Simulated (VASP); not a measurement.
A run of VASP 6.6.1:

Contents of INCAR:

```
SYSTEM = ZrZn
  ALGO = Normal
  EDIFF = 1E-6
  EDIFFG = -0.005
  ENCUT = 600
  GGA = PE
  IBRION = 2
  ISIF = 3
  ISMEAR = 0
  IVDW = 12
  LASPH = .True.
  LCHARG = .False.
  LREAL = .False.
  LWAVE = .False.
  NELM = 60
  NSW = 70
  PREC = Accurate
  SIGMA = 0.1
```

File KPOINTS:

```
k-points
0
Gamma
  12 12 12
  0 0 0
```

Contents of POSCAR:

```
ZrZn
1.0
    3.3383157708      0.0000000000      0.0000000000
    0.0000000000      3.3383157708      0.0000000000
    0.0000000000      0.0000000000      3.3383157708
Zr Zn
1 1
Direct
    0.5000000000      0.5000000000      0.5000000000
    0.0000000000      0.0000000000      0.0000000000
```

Potentials or basis: VASP PAW PBE potentials, release 64 (Zr_sv, Zn).

The run is started by

```bash
$ cat potpaw_PBE.64/Zr_sv/POTCAR potpaw_PBE.64/Zn/POTCAR > POTCAR
$ mpirun -np 1 vasp_std > vasp.out
```

Hardware: 1 thread of Intel(R) Xeon(R) 6975P-C (Granite Rapids) (shared host).

Task: Estimate the wall time of this run.

Result: Run time: 100 s on 1 thread of Intel(R) Xeon(R) 6975P-C (Granite Rapids), on a shared host, peak memory 0.22 GiB. Counts: scf iterations 45, k points 84, ion steps 6.
